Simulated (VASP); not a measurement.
# TaS2 with PBEsol: from relaxation to properties

What structure and properties does PBEsol give TaS2, and how near are they to the measured ones? The steps: relaxing cell and atoms (PBEsol), single point with fields (PBEsol), bands along the symmetry lines (PBEsol), density of states (PBEsol), vibrations at Γ (PBEsol), optical spectrum (PBEsol), bands along the symmetry lines (PBEsol + SOC), bands along the symmetry lines (HSE06), bands along the symmetry lines (TB-mBJ) and bands along the symmetry lines (PBEsol), changed input. The start is a cell from a database of measured crystal structures.

Calculated with VASP 6.6.1; PBEsol; plane waves and PAW (Ta_pv, S), in the first sound run; inputs show where later runs differ.

The experiments to compare with:

For TaS2, 2H (undoped host), “Anisotropic, Intermediate Coupling Superconductivity in Cu0.03TaS2” (2008, arxiv:0811.3466) quotes earlier work: lattice constant c (c of pristine TaS2) 1.208 nm [passing remark in the calculation section; source and temperature of the XRD data not …].

“Multiphonon interactions and collective excitations in charge density wave of transition metal dichalcogenides” (2023, arxiv:2311.02371) reports for TaS2, 2H, by Raman spectroscopy (single crystal grown by iodine vapor transport, 300 K): Raman mode (E2g^2 interlayer mode) about 26 cm⁻¹; Raman mode (E2g^1 in-plane mode) about 290 cm⁻¹; Raman mode (A1g out-of-plane mode) about 404 cm⁻¹.

**1. Starting point**

Before any relaxation, the start is as follows. The structure is hexagonal, space group P6_3/mmc (No. 194). Conventional cell: a = 3.314 Å, b = 3.314 Å, c = 12.097 Å, α = 90.00°, β = 90.00°, γ = 120.00°. Ta has 6 S at 2.47 Å nearest. Nearest to S lie 3 Ta at 2.47 Å. Farther neighbours and most contacts between anions are not listed.

**2. Relaxing cell and atoms (PBEsol)**

The start need not lie at this functional's minimum. ISIF = 3 frees volume, shape and positions, and EDIFFG sets the threshold on forces and stress at which the search stops. PBEsol restores the gradient expansion of exchange and is tuned for the cells of solids.

INCAR

```
SYSTEM = TaS2
PREC = Accurate
ENCUT = 400
EDIFF = 1E-06
NELM = 100
ISMEAR = 0
SIGMA = 0.05
LREAL = .FALSE.
ALGO = Normal
GGA = PS
NBANDS = 29
LASPH = .TRUE.
LORBIT = 11
LWAVE = .FALSE.
LCHARG = .FALSE.
KPAR = 4
IBRION = 2
NSW = 60
ISIF = 3
EDIFFG = -0.01
```

POSCAR

```
TaS2
1.0
    3.3140000000      0.0000000000      0.0000000000
   -1.6570000000      2.8700081881      0.0000000000
    0.0000000000      0.0000000000     12.0970000000
Ta S
2 4
Direct
    0.0000000000      0.0000000000      0.2500000000
    0.0000000000      0.0000000000      0.7500000000
    0.3333333333      0.6666666667      0.1212000000
    0.6666666667      0.3333333333      0.6212000000
    0.3333333333      0.6666666667      0.3788000000
    0.6666666667      0.3333333333      0.8788000000
```

KPOINTS

```
Automatic mesh
0
Gamma
7 7 2
0 0 0
```

The projector-augmented-wave data sets are Ta_pv and S (PBE family, release 64).

Started as:

```sh
$ mpirun -np 4 vasp_std
```

Output:

```text
[banner, memory and clock lines left out]
running    4 mpi-ranks, on    1 nodes
 distrk:  each k-point on    1 cores,    4 groups
 distr:  one band on    1 cores,    1 groups

 POSCAR found type information on POSCAR TaS
 POSCAR found :  2 types and       6 ions
|                                                                             |
|               ----> ADVICE to this user running VASP <----                  |
|                                                                             |
|     You enforced a specific xc type in the INCAR file but a different       |
|     [... a line on the potential file left out ...]
|     I HOPE YOU KNOW WHAT YOU ARE DOING!                                     |
|                                                                             |

 LDA part: xc-table for (Slater+PW92), standard interpolation
 POSCAR, INCAR and KPOINTS ok, starting setup
 FFT: planning ... GRIDC
 FFT: planning ... GRID_SOFT
 FFT: planning ... GRID
 WAVECAR not read
 entering main loop
       N       E                     dE             d eps       ncg     rms          rms(c)
DAV:   1     0.305707610995E+03    0.30571E+03   -0.20681E+04   992   0.122E+03
DAV:   2    -0.341176661782E+02   -0.33983E+03   -0.33044E+03  1175   0.321E+02
DAV:   3    -0.517220584484E+02   -0.17604E+02   -0.17364E+02  1140   0.695E+01
DAV:   4    -0.521366854061E+02   -0.41463E+00   -0.41273E+00  1208   0.109E+01
DAV:   5    -0.521457996628E+02   -0.91143E-02   -0.91062E-02  1160   0.163E+00    0.280E+01
DAV:   6    -0.495547879356E+02    0.25910E+01   -0.10519E+01  1116   0.171E+01    0.147E+01
DAV:   7    -0.493222002578E+02    0.23259E+00   -0.19740E+00  1145   0.658E+00    0.417E+00
DAV:   8    -0.492892881782E+02    0.32912E-01   -0.30337E-01  1160   0.303E+00    0.139E+00
DAV:   9    -0.492860387295E+02    0.32494E-02   -0.21050E-02  1180   0.747E-01    0.762E-01
DAV:  10    -0.492840914124E+02    0.19473E-02   -0.18205E-02  1194   0.730E-01    0.195E-01
DAV:  11    -0.492839479710E+02    0.14344E-03   -0.28892E-03  1137   0.280E-01    0.797E-02
DAV:  12    -0.492839391364E+02    0.88347E-05   -0.15684E-04  1137   0.830E-02    0.238E-02
DAV:  13    -0.492839503525E+02   -0.11216E-04   -0.15212E-05  1121   0.241E-02    0.235E-02
DAV:  14    -0.492839507107E+02   -0.35822E-06   -0.19607E-06   867   0.634E-03
   1 F= -.49283951E+02 E0= -.49281616E+02  d E =-.492840E+02
 curvature:   0.00 expect dE= 0.000E+00 dE for cont linesearch  0.000E+00
 trial: gam= 0.00000 g(F)=  0.219E-02 g(S)=  0.274E-01 ort = 0.000E+00 (trialstep = 0.100E+01)
 search vector abs. value=  0.296E-01
 bond charge predicted
       N       E                     dE             d eps       ncg     rms          rms(c)
DAV:   1    -0.493815356007E+02   -0.97585E-01   -0.38064E+00   948   0.148E+01    0.350E+00
DAV:   2    -0.493022011965E+02    0.79334E-01   -0.17497E-01   953   0.279E+00    0.133E+00
DAV:   3    -0.492771648435E+02    0.25036E-01   -0.58363E-02  1038   0.146E+00    0.352E-01
DAV:   4    -0.492766041871E+02    0.56066E-03   -0.39172E-03  1218   0.379E-01    0.170E-01
DAV:   5    -0.492765100745E+02    0.94113E-04   -0.64741E-04  1164   0.127E-01    0.125E-01
DAV:   6    -0.492765168515E+02   -0.67770E-05   -0.19126E-04  1089   0.891E-02    0.344E-02
DAV:   7    -0.492765193190E+02   -0.24675E-05   -0.26009E-05  1212   0.280E-02    0.133E-02
DAV:   8    -0.492765183908E+02    0.92818E-06   -0.11143E-06   716   0.772E-03
   2 F= -.49276518E+02 E0= -.49274081E+02  d E =0.743232E-02
[... from here on, the cycles between the ionic steps are left out ...]
   3 F= -.49289982E+02 E0= -.49287613E+02  d E =-.603148E-02
   4 F= -.49291061E+02 E0= -.49288539E+02  d E =-.107907E-02
   5 F= -.49291107E+02 E0= -.49288616E+02  d E =-.112478E-02
   6 F= -.49291107E+02 E0= -.49288618E+02  d E =-.112439E-02
   7 F= -.49291204E+02 E0= -.49288729E+02  d E =-.973613E-04
   8 F= -.49291460E+02 E0= -.49289025E+02  d E =-.353835E-03
   9 F= -.49291830E+02 E0= -.49289475E+02  d E =-.723495E-03
  10 F= -.49292026E+02 E0= -.49289842E+02  d E =-.919797E-03
 curvature:  -7.63 expect dE=-0.237E-02 dE for cont linesearch -0.129E-04
 trial: gam= 2.93890 g(F)=  0.790E-04 g(S)=  0.232E-03 ort =-0.141E-04 (trialstep = 0.417E+00)
 search vector abs. value=  0.125E-02
 bond charge predicted
       N       E                     dE             d eps       ncg     rms          rms(c)
DAV:   1    -0.492927302695E+02   -0.70411E-03   -0.25881E-02   963   0.111E+00    0.181E-01
DAV:   2    -0.492921967035E+02    0.53357E-03   -0.18067E-03   971   0.286E-01    0.104E-01
DAV:   3    -0.492920943887E+02    0.10231E-03   -0.18944E-04  1094   0.762E-02    0.322E-02
DAV:   4    -0.492920656893E+02    0.28699E-04   -0.63086E-05  1100   0.408E-02    0.167E-02
DAV:   5    -0.492920625726E+02    0.31167E-05   -0.50615E-06  1123   0.143E-02    0.103E-02
DAV:   6    -0.492920606095E+02    0.19631E-05   -0.17063E-06   665   0.761E-03    0.183E-03
DAV:   7    -0.492920605574E+02    0.52098E-07   -0.38570E-07   529   0.363E-03
  11 F= -.49292061E+02 E0= -.49289889E+02  d E =-.341756E-04
 trial-energy change:   -0.000034  1 .order   -0.000036   -0.000113    0.000040
 step:   0.3083(harm=  0.3083)  dis= 0.00057  next Energy=   -49.292068 (dE=-0.416E-04)
 reached required accuracy - stopping structural energy minimisation
```

Elapsed: 1.9 min, on 4 MPI ranks of Intel Xeon Platinum 8488C (Sapphire Rapids), shared host; peak memory 0.87 GiB.

Lines that name or quote the potential files are left out of all logs, and their timing lines are given in words.

From OUTCAR (step 2):

```text
ion  position               nearest neighbor table
   1  0.000  0.000  0.250-   3 2.47   5 2.47   3 2.47   5 2.47   3 2.47   5 2.47
   2  0.000  0.000  0.750-   4 2.47   6 2.47   4 2.47   6 2.47   4 2.47   6 2.47
   3  0.333  0.667  0.121-   1 2.47   1 2.47   1 2.47
   4  0.667  0.333  0.621-   2 2.47   2 2.47   2 2.47
   5  0.333  0.667  0.379-   1 2.47   1 2.47   1 2.47
   6  0.667  0.333  0.879-   2 2.47   2 2.47   2 2.47

  LATTYP: Found a hexagonal cell.
 ALAT       =     3.3140000000
 C/A-ratio  =     3.6502715751

 Subroutine GETGRP returns: Found 24 space group operations
 (whereof 12 operations were pure point group operations)

The static configuration has the point symmetry D_3d.
 The point group associated with its full space group is D_6h.

 Found     16 irreducible k-points:

   k-points           NKPTS =     16   k-points in BZ     NKDIM =     16   number of bands    NBANDS=     29

   dimension x,y,z NGX =    24 NGY =   24 NGZ =   80
   dimension x,y,z NGXF=    48 NGYF=   48 NGZF=  160

   ENCUT  =  400.0 eV  29.40 Ry    5.42 a.u.   5.40  5.40 19.73*2*pi/ulx,y,z

   NELECT =      46.0000    total number of electrons

 k-points in reciprocal lattice and weights: Automatic mesh
   0.00000000  0.00000000  0.00000000       0.010
   0.14285714  0.00000000  0.00000000       0.061
   0.28571429  0.00000000  0.00000000       0.061
   0.42857143 -0.00000000  0.00000000       0.061
   0.14285714  0.14285714  0.00000000       0.061
   0.28571429  0.14285714  0.00000000       0.122
   0.42857143  0.14285714  0.00000000       0.061
   0.28571429  0.28571429  0.00000000       0.061
   0.00000000  0.00000000  0.50000000       0.010
[...]
0.42857143  0.14285714  0.50000000       0.061
   0.28571429  0.28571429  0.50000000       0.061

 average (electrostatic) potential at core
       1 -37.8033       2 -37.8033       3 -86.4680       4 -86.4680       5 -86.4680
       6 -86.4680

 E-fermi :   4.6086

 k-point     1 :       0.0000    0.0000    0.0000
  band No.  band energies     occupation
    ...
     18       3.3652      2.00000
     19       3.3652      2.00000
     20       3.3950      2.00000
     21       3.3950      2.00000
     22       4.3143      2.00000
     23       5.1846      0.00000
     24       6.2764      0.00000
     25       7.8882      0.00000
     26       7.8882      0.00000
     27       8.0257      0.00000
    ...

 k-point     2 :       0.1429    0.0000    0.0000
  band No.  band energies     occupation
    ...
     18       2.5615      2.00000
     19       2.9061      2.00000
     20       2.9836      2.00000
     21       3.2433      2.00000
     22       4.3068      2.00000
     23       5.0459      0.00000
     24       5.5613      0.00000
     25       7.4916      0.00000
     26       7.8060      0.00000
     27       7.9096      0.00000
    ...

 k-point     3 :       0.2857    0.0000    0.0000
  band No.  band energies     occupation
    ...
     20       2.9588      2.00000
     21       3.0834      2.00000
     22       3.9174      2.00000
     23       4.2594      2.00000
     24       4.5365      1.95866
     25       7.4526      0.00000
     26       7.7677      0.00000
     27       7.9816      0.00000
     28       8.3447      0.00000
     29       8.5455      0.00000

  Total       -0.0141844     -0.0141844     -0.0311751     -0.0000000     -0.0000000      0.0000000
  in kB       -0.1971387     -0.1971387     -0.4332786     -0.0000000     -0.0000000      0.0000000
  external PRESSURE =      -0.2758520 kB  Pullay stress =       0.0000000 kB

  energy-cutoff  :      400.00
  volume of cell :      115.28
      direct lattice vectors                 reciprocal lattice vectors
     3.295788586 -0.000000000 -0.000000000     0.303417520  0.175178187 -0.000000000
    -1.647894293  2.854236641  0.000000000     0.000000000  0.350356374 -0.000000000
     0.000000000  0.000000000 12.254658414     0.000000000 -0.000000000  0.081601622

 POSITION                                       TOTAL-FORCE (eV/Angst)
 -----------------------------------------------------------------------------------
      0.00000      0.00000      3.06366        -0.000000      0.000000     -0.000000
      3.29579     -0.00000      9.19099        -0.000000     -0.000000     -0.000000
     -0.00000      1.90282      1.50498         0.000000     -0.000000      0.000739
      1.64789      0.95141      7.63230        -0.000000     -0.000000      0.000739
     -0.00000      1.90282      4.62235         0.000000      0.000000     -0.000739
      1.64789      0.95141     10.74968        -0.000000     -0.000000     -0.000739
 -----------------------------------------------------------------------------------
    total drift:                               -0.000000      0.000000      0.000000

  FREE ENERGIE OF THE ION-ELECTRON SYSTEM (eV)
  ---------------------------------------------------
  free  energy   TOTEN  =       -49.2920605574 eV

  energy  without entropy=      -49.2877174906  energy(sigma->0) =      -49.28988902

 reached required accuracy - stopping structural energy minimisation

 total charge
# of ion       s       p       d       tot
------------------------------------------
    1        0.302   6.223   2.337   8.862
    2        0.302   6.223   2.337   8.862
    3        1.347   2.364   0.000   3.711
    4        1.347   2.364   0.000   3.711
    5        1.347   2.364   0.000   3.711
    6        1.347   2.364   0.000   3.711
--------------------------------------------------
tot          5.990  21.902   4.675  32.567

[... 3 further parts left out ...]
```

CONTCAR:

```
TaS2
   1.00000000000000
     3.2957885858419660   -0.0000000000000000   -0.0000000000000000
    -1.6478942929209830    2.8542366408009894    0.0000000000000000
     0.0000000000000000    0.0000000000000000   12.2546584144904216
  Ta              S
     2     4
Direct
     0.0000000000000000    0.0000000000000000    0.2500000000000000
     1.0000000000000000    0.0000000000000000    0.7500000000000000
     0.3333333332999970    0.6666666667000030    0.1228084195354783
     0.6666666667000030    0.3333333332999970    0.6228084195354782
     0.3333333332999970    0.6666666667000030    0.3771915804645216
     0.6666666667000030    0.3333333332999970    0.8771915804645218
```

The k-mesh is coarse for a metal. The bonds form layers, held to each other by dispersion, which PBEsol lacks, so the spacing between them is unreliable. The PAW data sets were made with PBE, which is usual practice but a small mismatch for other functionals. The run keeps the 24 symmetry operations of its start, so it cannot find a distortion of lower symmetry.

The steps of the relaxation:

```csv
step,energy less that of the first step (eV),largest force (eV/Å),pressure (GPa),volume (Å³)
1,0.0000,0.1066,-1.39,115.06
2,0.0074,0.2900,2.45,112.32
3,-0.0060,0.0491,0.11,113.95
4,-0.0071,0.0369,0.02,113.89
5,-0.0072,0.0227,0.03,113.90
6,-0.0072,0.0212,0.03,113.90
7,-0.0073,0.0196,0.04,113.96
8,-0.0075,0.0139,0.05,114.12
9,-0.0079,0.0026,0.08,114.44
10,-0.0081,0.0202,0.14,115.09
11,-0.0081,0.0007,-0.03,115.28
```

```csv
"conventional cell, symmetrised",before,after,change
a (Å),3.314,3.296,-0.5 %
b (Å),3.314,3.296,-0.5 %
c (Å),12.097,12.255,+1.3 %
volume (Å³/atom),19.18,19.21,+0.2 %
```

The atoms that moved most (Å, as changes of fractional coordinates times the final cell):

```csv
atom,dx,dy,dz,length
S4,0.000,0.000,0.020,0.020
S6,0.000,0.000,-0.020,0.020
S5,0.000,0.000,-0.020,0.020
S3,0.000,0.000,0.020,0.020
```

Final coordinates:

```xyz
6
Lattice="3.2958 0.0000 0.0000 -1.6479 2.8542 0.0000 0.0000 0.0000 12.2547" Properties=species:S:1:pos:R:3 pbc="T T T"
Ta    0.0000    0.0000    3.0637
Ta    0.0000    0.0000    9.1910
S     0.0000    1.9028    1.5050
S     1.6479    0.9514    7.6323
S     0.0000    1.9028    4.6224
S     1.6479    0.9514   10.7497
```

This step gave:

```
electrons                       : 46
bands                           : 29
irreducible k-points            : 16
symmetry operations             : 24
free energy (TOTEN)             : -49.29 eV
energy at zero smearing         : -49.29 eV
Fermi energy                    : 4.609 eV
pressure                        : -0.02759 GPa
metallic                        : yes
SCF cycles over all ionic steps : 81
```

It ends with a largest force of 0.001 eV/Å and a pressure of -0.03 GPa. The volume lies +0.2 % from that of the database's start.

(Part 1 of 7 ends here.)

[Lines on the potential files, build, host, timing and source positions are cut from VASP's logs without a mark.]

[Logs are printed without paths, hosts, clocks, repeated set-up lines and the standing remarks that a program may print on its own settings, such as how far it seeks lower states.]

[Hosts, paths, dates, database ids (printed as entryN), source tags and the programs' standing remarks are cut or masked in the printed files.]

[A measured line is paired with the nearest computed mode of its activity, which favours agreement.]

[In band tables of VASP the shares of atoms and orbitals are scaled to a sum of 1 inside the atoms' spheres.]
